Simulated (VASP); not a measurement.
# B4C with r2SCAN: from relaxation to properties, part 5 of 6

Wanted: the relaxed cell of B4C and its properties. Left out of this account: 1 further run (relaxation: it shows nothing beyond the runs told). The start is a computed cell from the Materials Project.

VASP 6.6.1; r2SCAN; plane waves and PAW (B, C).

So far, gap on the k-mesh (eV): step 2 (relaxing cell and atoms (r2SCAN)) 1.83; step 5 (total and projected DOS (r2SCAN)) 1.82; step 6 (volume scan with r2SCAN) 1.91; step 7 (volume scan with r2SCAN (run 2)) 1.88.

### 10. Volume scan with r2SCAN (run 5)

INCAR

```
SYSTEM = B4C
PREC = Accurate
ENCUT = 520
EDIFF = 1E-06
NELM = 100
ISMEAR = 0
SIGMA = 0.05
LREAL = .FALSE.
ALGO = Normal
METAGGA = R2SCAN
LASPH = .TRUE.
NBANDS = 39
LORBIT = 11
LWAVE = .FALSE.
LCHARG = .FALSE.
KPAR = 8
ISIF = 2
```

POSCAR

```
B4C
1.0
    2.8357064323      1.6371958720      4.0528481187
   -2.8357064323      1.6371958720      4.0528481187
    0.0000000000     -3.2743917440      4.0528481187
B C
12 3
Direct
    0.3085079132      0.8064316762      0.8064316762
    0.8064316762      0.8064316762      0.3085079132
    0.8064316762      0.3085079132      0.8064316762
    0.6914920868      0.1935683238      0.1935683238
    0.1935683238      0.1935683238      0.6914920868
    0.1935683238      0.6914920868      0.1935683238
    0.6702753700      0.9940468588      0.9940468588
    0.9940468588      0.9940468588      0.6702753700
    0.9940468588      0.6702753700      0.9940468588
    0.3297246300      0.0059531412      0.0059531412
    0.0059531412      0.0059531412      0.3297246300
    0.0059531412      0.3297246300      0.0059531412
    0.6098436995      0.6098436995      0.6098436995
    0.3901563005      0.3901563005      0.3901563005
    0.5000000000      0.5000000000      0.5000000000
```

KPOINTS

```
Automatic mesh
0
Gamma
4 4 4
0 0 0
```

PAW data sets: B and C (PBE family, release 64).

Launch:

```
mpirun -np 8 vasp_std
```

Log:

```text
[... set-up lines as in an earlier step ...]
 entering main loop
       N       E                     dE             d eps       ncg     rms          rms(c)
DAV:   1     0.985581554040E+02    0.98558E+02   -0.23055E+04  1014   0.117E+03
DAV:   2    -0.123159562739E+03   -0.22172E+03   -0.20608E+03  1304   0.237E+02
DAV:   3    -0.132491060934E+03   -0.93315E+01   -0.92382E+01  1348   0.431E+01
DAV:   4    -0.132594704594E+03   -0.10364E+00   -0.10350E+00  1300   0.493E+00
[...]
DAV:  11    -0.118658856336E+03   -0.76211E-04   -0.25410E-04  1308   0.889E-02    0.223E-02
DAV:  12    -0.118658858647E+03   -0.23111E-05   -0.29879E-05  1197   0.291E-02    0.983E-03
DAV:  13    -0.118658858880E+03   -0.23228E-06   -0.64765E-06  1316   0.162E-02
   1 F= -.11865886E+03 E0= -.11865886E+03  d E =-.673714E-12
```

It took 1.7 min on 8 MPI ranks of AMD EPYC 7R43, shared host; peak memory 2 GiB; 12 min of CPU time.

From OUTCAR (step 10):

```text
  Total       -3.1690115     -3.1690115     -3.8305385      0.0000000      0.0000000      0.0000000
  in kB      -44.9739371    -44.9739371    -54.3621871      0.0000000      0.0000000      0.0000000
  external PRESSURE =     -48.1033538 kB  Pullay stress =       0.0000000 kB

 POSITION                                       TOTAL-FORCE (eV/Angst)
 -----------------------------------------------------------------------------------
     -1.41197     -0.81520      7.78703        -0.074491     -0.043007      0.003138
      0.00000      1.63040      7.78703        -0.000000      0.086015      0.003138
      1.41197     -0.81520      7.78703         0.074491     -0.043007      0.003138
      1.41197      0.81520      4.37152         0.074491      0.043007     -0.003138
      0.00000     -1.63040      4.37152        -0.000000     -0.086015     -0.003138
     -1.41197      0.81520      4.37152        -0.074491      0.043007     -0.003138
     -0.91812     -0.53008     10.77397         0.010264      0.005926      0.052015
      0.00000      1.06015     10.77397        -0.000000     -0.011852      0.052015
      0.91812     -0.53008     10.77397        -0.010264      0.005926      0.052015
      0.91812      0.53008      1.38458        -0.010264     -0.005926     -0.052015
      0.00000     -1.06015      1.38458        -0.000000      0.011852     -0.052015
     -0.91812      0.53008      1.38458         0.010264     -0.005926     -0.052015
      0.00000      0.00000      7.41481        -0.000000     -0.000000     -0.316285
      0.00000      0.00000      4.74373        -0.000000     -0.000000      0.316285
      0.00000      0.00000      6.07927        -0.000000     -0.000000     -0.000000
 -----------------------------------------------------------------------------------
    total drift:                               -0.000000      0.000000     -0.000000

  FREE ENERGIE OF THE ION-ELECTRON SYSTEM (eV)
  ---------------------------------------------------
  free  energy   TOTEN  =      -118.6588588796 eV

  energy  without entropy=     -118.6588588796  energy(sigma->0) =     -118.65885888

[... 1 part as in an earlier step ...]

[... 2 further parts left out ...]
[key lines of the parts left out:]
E-fermi :   4.9219
```

The pressure falls from 0.04 to -4.81 GPa.

The run ends at a pressure of -4.81 GPa, with forces up to 0.32 eV/Å.

### 11. Volume scan with r2SCAN (run 6)

INCAR is that of step 10.

Edit POSCAR of step 10 so:

```diff
@@ -2,5 +2,5 @@
 1.0
-    2.8357064323      1.6371958720      4.0528481187
-   -2.8357064323      1.6371958720      4.0528481187
-    0.0000000000     -3.2743917440      4.0528481187
+    2.8541206264      1.6478273119      4.0791660517
+   -2.8541206264      1.6478273119      4.0791660517
+    0.0000000000     -3.2956546239      4.0791660517
 B C
```

KPOINTS is that of step 10.

Launch:

```
mpirun -np 8 vasp_std
```

Log:

```text
[... set-up lines as in an earlier step ...]
 entering main loop
       N       E                     dE             d eps       ncg     rms          rms(c)
DAV:   1     0.100046373619E+03    0.10005E+03   -0.23034E+04  1014   0.117E+03
DAV:   2    -0.122626673670E+03   -0.22267E+03   -0.20837E+03  1272   0.233E+02
DAV:   3    -0.132144558033E+03   -0.95179E+01   -0.94143E+01  1348   0.433E+01
DAV:   4    -0.132252361659E+03   -0.10780E+00   -0.10762E+00  1308   0.498E+00
[...]
DAV:  11    -0.118563222226E+03   -0.77067E-04   -0.24984E-04  1276   0.884E-02    0.223E-02
DAV:  12    -0.118563225421E+03   -0.31950E-05   -0.30342E-05  1197   0.293E-02    0.978E-03
DAV:  13    -0.118563225720E+03   -0.29894E-06   -0.65728E-06  1316   0.161E-02
   1 F= -.11856323E+03 E0= -.11856323E+03  d E =-.105467E-12
```

Elapsed: 1.7 min, on 8 MPI ranks; peak memory 1.9 GiB.

From OUTCAR (step 11):

```text
  Total       -6.2153300     -6.2153300     -7.5001443      0.0000000      0.0000000      0.0000000
  in kB      -86.5103600    -86.5103600   -104.3935213      0.0000000      0.0000000      0.0000000
  external PRESSURE =     -92.4714137 kB  Pullay stress =       0.0000000 kB

 POSITION                                       TOTAL-FORCE (eV/Angst)
 -----------------------------------------------------------------------------------
     -1.42113     -0.82049      7.83759        -0.141899     -0.081926      0.011968
      0.00000      1.64098      7.83759         0.000000      0.163851      0.011968
      1.42113     -0.82049      7.83759         0.141899     -0.081926      0.011968
      1.42113      0.82049      4.39991         0.141899      0.081926     -0.011968
      0.00000     -1.64098      4.39991         0.000000     -0.163851     -0.011968
     -1.42113      0.82049      4.39991        -0.141899      0.081926     -0.011968
     -0.92408     -0.53352     10.84393         0.024242      0.013996      0.107052
      0.00000      1.06704     10.84393         0.000000     -0.027992      0.107052
      0.92408     -0.53352     10.84393        -0.024242      0.013996      0.107052
      0.92408      0.53352      1.39357        -0.024242     -0.013996     -0.107052
      0.00000     -1.06704      1.39357         0.000000      0.027992     -0.107052
     -0.92408      0.53352      1.39357         0.024242     -0.013996     -0.107052
      0.00000     -0.00000      7.46296         0.000000      0.000000     -0.608874
      0.00000     -0.00000      4.77454         0.000000     -0.000000      0.608874
      0.00000     -0.00000      6.11875         0.000000      0.000000     -0.000000
 -----------------------------------------------------------------------------------
    total drift:                               -0.000000      0.000000     -0.000000

  FREE ENERGIE OF THE ION-ELECTRON SYSTEM (eV)
  ---------------------------------------------------
  free  energy   TOTEN  =      -118.5632257196 eV

  energy  without entropy=     -118.5632257196  energy(sigma->0) =     -118.56322572

[... 1 part as in an earlier step ...]

[... 2 further parts left out ...]
[key lines of the parts left out:]
E-fermi :   4.7664
```

The pressure falls from -4.81 to -9.25 GPa.

The run ends at a pressure of -9.25 GPa, with forces up to 0.61 eV/Å.

### 12. Volume scan with r2SCAN (run 7)

A prediction first. A parabola through the 6 pressures of evenly scaled cells so far, P = 0.03 -254.2 t +454 t² GPa with t = ln(V/V₁) and V₁ the volume at scale 1, gives -13.24 GPa at t = +0.0583.

INCAR is that of step 11.

Edit POSCAR of step 11 so:

```diff
@@ -2,5 +2,5 @@
 1.0
-    2.8541206264      1.6478273119      4.0791660517
-   -2.8541206264      1.6478273119      4.0791660517
-    0.0000000000     -3.2956546239      4.0791660517
+    2.8723002288      1.6583233103      4.1051487016
+   -2.8723002288      1.6583233103      4.1051487016
+    0.0000000000     -3.3166466206      4.1051487016
 B C
```

KPOINTS is that of step 11.

Launch:

```
mpirun -np 8 vasp_std
```

Log:

```text
[... set-up lines as in an earlier step ...]
 entering main loop
       N       E                     dE             d eps       ncg     rms          rms(c)
DAV:   1     0.957489645057E+02    0.95749E+02   -0.22728E+04  1014   0.116E+03
DAV:   2    -0.122403374241E+03   -0.21815E+03   -0.20391E+03  1303   0.232E+02
DAV:   3    -0.131756584082E+03   -0.93532E+01   -0.92526E+01  1316   0.425E+01
DAV:   4    -0.131865935026E+03   -0.10935E+00   -0.10919E+00  1300   0.498E+00
[...]
DAV:  11    -0.118408817474E+03   -0.73514E-04   -0.25444E-04  1308   0.888E-02    0.230E-02
DAV:  12    -0.118408821218E+03   -0.37434E-05   -0.31849E-05  1204   0.299E-02    0.101E-02
DAV:  13    -0.118408821616E+03   -0.39891E-06   -0.69484E-06  1316   0.162E-02
   1 F= -.11840882E+03 E0= -.11840882E+03  d E =-.749332E-17
```

Elapsed: 96 s, on 8 MPI ranks; peak memory 2 GiB; 11 min of CPU time.

Parts of OUTCAR (step 12):

```text
  Total       -9.1179147     -9.1179147    -10.9945040      0.0000000      0.0000000      0.0000000
  in kB     -124.5165056   -124.5165056   -150.1436745      0.0000000      0.0000000      0.0000000
  external PRESSURE =    -133.0588952 kB  Pullay stress =       0.0000000 kB

 POSITION                                       TOTAL-FORCE (eV/Angst)
 -----------------------------------------------------------------------------------
     -1.43019     -0.82572      7.88751        -0.205804     -0.118821      0.020175
      0.00000      1.65144      7.88751         0.000000      0.237642      0.020175
      1.43019     -0.82572      7.88751         0.205804     -0.118821      0.020175
      1.43019      0.82572      4.42793         0.205804      0.118821     -0.020175
      0.00000     -1.65144      4.42793         0.000000     -0.237642     -0.020175
     -1.43019      0.82572      4.42793        -0.205804      0.118821     -0.020175
     -0.92997     -0.53692     10.91300         0.037168      0.021459      0.158497
      0.00000      1.07384     10.91300         0.000000     -0.042918      0.158497
      0.92997     -0.53692     10.91300        -0.037168      0.021459      0.158497
      0.92997      0.53692      1.40245        -0.037168     -0.021459     -0.158497
      0.00000     -1.07384      1.40245         0.000000      0.042918     -0.158497
     -0.92997      0.53692      1.40245         0.037168     -0.021459     -0.158497
      0.00000      0.00000      7.51050         0.000000      0.000000     -0.882116
      0.00000      0.00000      4.80495         0.000000     -0.000000      0.882116
      0.00000      0.00000      6.15772         0.000000      0.000000      0.000000
 -----------------------------------------------------------------------------------
    total drift:                               -0.000000      0.000000     -0.000000

  FREE ENERGIE OF THE ION-ELECTRON SYSTEM (eV)
  ---------------------------------------------------
  free  energy   TOTEN  =      -118.4088216164 eV

  energy  without entropy=     -118.4088216164  energy(sigma->0) =     -118.40882162

[... 1 part as in an earlier step ...]

[... 2 further parts left out ...]
[key lines of the parts left out:]
E-fermi :   4.6511
```

The pressure falls from -9.25 to -13.31 GPa. The parabola predicted -13.24 GPa, +0.07 GPa off.

### 13. The series together

Times are for 8 MPI ranks of AMD EPYC 7R43, shared host. The runs compared:

```csv
no.,volume scale,energy above the lowest point (meV/atom),pressure (GPa),gap on the k-mesh (eV),time,memory (GiB)
1,0.94,23.59,17.50,1.912,1.8 min,1.9
2,0.96,10.28,11.15,1.883,2 min,1.9
3,0.98,2.58,5.345,1.856,1.7 min,1.9
4,1,0,0.04041,1.829,1.7 min,1.9
5,1.02,2.1,-4.810,1.803,1.7 min,2
6,1.04,8.47,-9.247,1.778,1.7 min,1.9
7,1.06,18.77,-13.31,1.753,96 s,2.0
```

### 14. Fit for r2SCAN

This step: Birch-Murnaghan fit, r2SCAN; plane waves and PAW (VASP 6.6.1).

This step runs nothing: it gathers the runs above.

Numbers from this step:

```
pressure derivative of the bulk modulus : 3.490
r.m.s. error of the fit                 : 1.73e-6 eV/atom
minimum inside the sampled range        : yes
bulk modulus                            : 253.2 GPa
equilibrium volume of the fit           : 7.384 Å³/atom
```

Energy above the fitted minimum against volume:

```csv
volume (Å³/atom),energy above the fitted minimum (eV/atom)
6.936,0.0236
7.084,0.0103
7.231,0.00258
7.379,4.4e-6
7.526,0.00210
7.674,0.00848
7.821,0.0188
```

The fitted volume lies +0.07 % from the relaxed one. The atoms bear forces along the scan, since they were held; freeing them would lower the modulus.

### 15. Independent-particle dielectric function (r2SCAN)

This step: r2SCAN; plane waves and PAW (B, C) (VASP 6.6.1).

LOPTICS sums transitions from filled to empty bands. The mesh is finer than in the run before. NBANDS is raised for it.

Edit INCAR of step 12 so:

```diff
@@ -11,3 +11,3 @@
 LASPH = .TRUE.
-NBANDS = 39
+NBANDS = 144
 LORBIT = 11
@@ -16,2 +16,4 @@
 KPAR = 8
-ISIF = 2
+LOPTICS = .TRUE.
+NEDOS = 1500
+CSHIFT = 0.1
```

Edit POSCAR of step 12 so:

```diff
@@ -2,5 +2,5 @@
 1.0
-    2.8723002288      1.6583233103      4.1051487016
-   -2.8723002288      1.6583233103      4.1051487016
-    0.0000000000     -3.3166466206      4.1051487016
+    2.8170499288      1.6264245347      4.0261838723
+   -2.8170499288      1.6264245347      4.0261838723
+    0.0000000000     -3.2528490694      4.0261838723
 B C
```

KPOINTS

```
Automatic mesh
0
Gamma
6 6 6
0 0 0
```

Launch:

```
mpirun -np 8 vasp_std
```

Log:

```text
[... set-up lines as in an earlier step ...]
 entering main loop
       N       E                     dE             d eps       ncg     rms          rms(c)
DAV:   1     0.143117045535E+03    0.14312E+03   -0.16453E+04  9216   0.318E+02
DAV:   2    -0.123888906195E+03   -0.26701E+03   -0.24509E+03 10816   0.110E+02
DAV:   3    -0.132872665172E+03   -0.89838E+01   -0.88428E+01 10800   0.176E+01
DAV:   4    -0.132890949653E+03   -0.18284E-01   -0.18280E-01 10608   0.714E-01
DAV:   5    -0.132890963835E+03   -0.14182E-04   -0.14181E-04 10496   0.235E-02    0.142E+01
DAV:   6    -0.119381556176E+03    0.13509E+02   -0.56172E-01 10232   0.319E+00    0.834E+00
DAV:   7    -0.118735330362E+03    0.64623E+00   -0.50244E-01 10272   0.180E+00    0.339E+00
DAV:   8    -0.118691258847E+03    0.44072E-01   -0.11398E-01 10816   0.667E-01    0.102E+00
DAV:   9    -0.118690612766E+03    0.64608E-03   -0.42597E-03 10120   0.181E-01    0.232E-01
DAV:  10    -0.118691167029E+03   -0.55426E-03   -0.88815E-04 10384   0.613E-02    0.582E-02
DAV:  11    -0.118691193311E+03   -0.26282E-04   -0.41683E-05 10216   0.160E-02    0.163E-02
DAV:  12    -0.118691195322E+03   -0.20105E-05   -0.48799E-06 10560   0.642E-03    0.463E-03
DAV:  13    -0.118691195218E+03    0.10329E-06   -0.96152E-07  9976   0.198E-03
   1 F= -.11869120E+03 E0= -.11869120E+03  d E =-.111355E-11
 optical routines
 imaginary and real dielectric function
 direction            1
 direction            2
 direction            3
```

The job ended after 9.5 min (8 MPI ranks; peak memory 4.8 GiB).

(Continued in part 6 of 6.)

[Lines on the potential files, build, host, timing and source positions are cut from VASP's logs without a mark.]

[Logs are printed without paths, hosts, clocks, repeated set-up lines and the standing remarks that a program may print on its own settings, such as how far it seeks lower states.]

[Hosts, paths, dates, database ids (printed as entryN), source tags and the programs' standing remarks are cut or masked in the printed files.]

[A measured line is paired with the nearest computed mode of its activity, which favours agreement.]

[In band tables of VASP the shares of atoms and orbitals are scaled to a sum of 1 inside the atoms' spheres.]
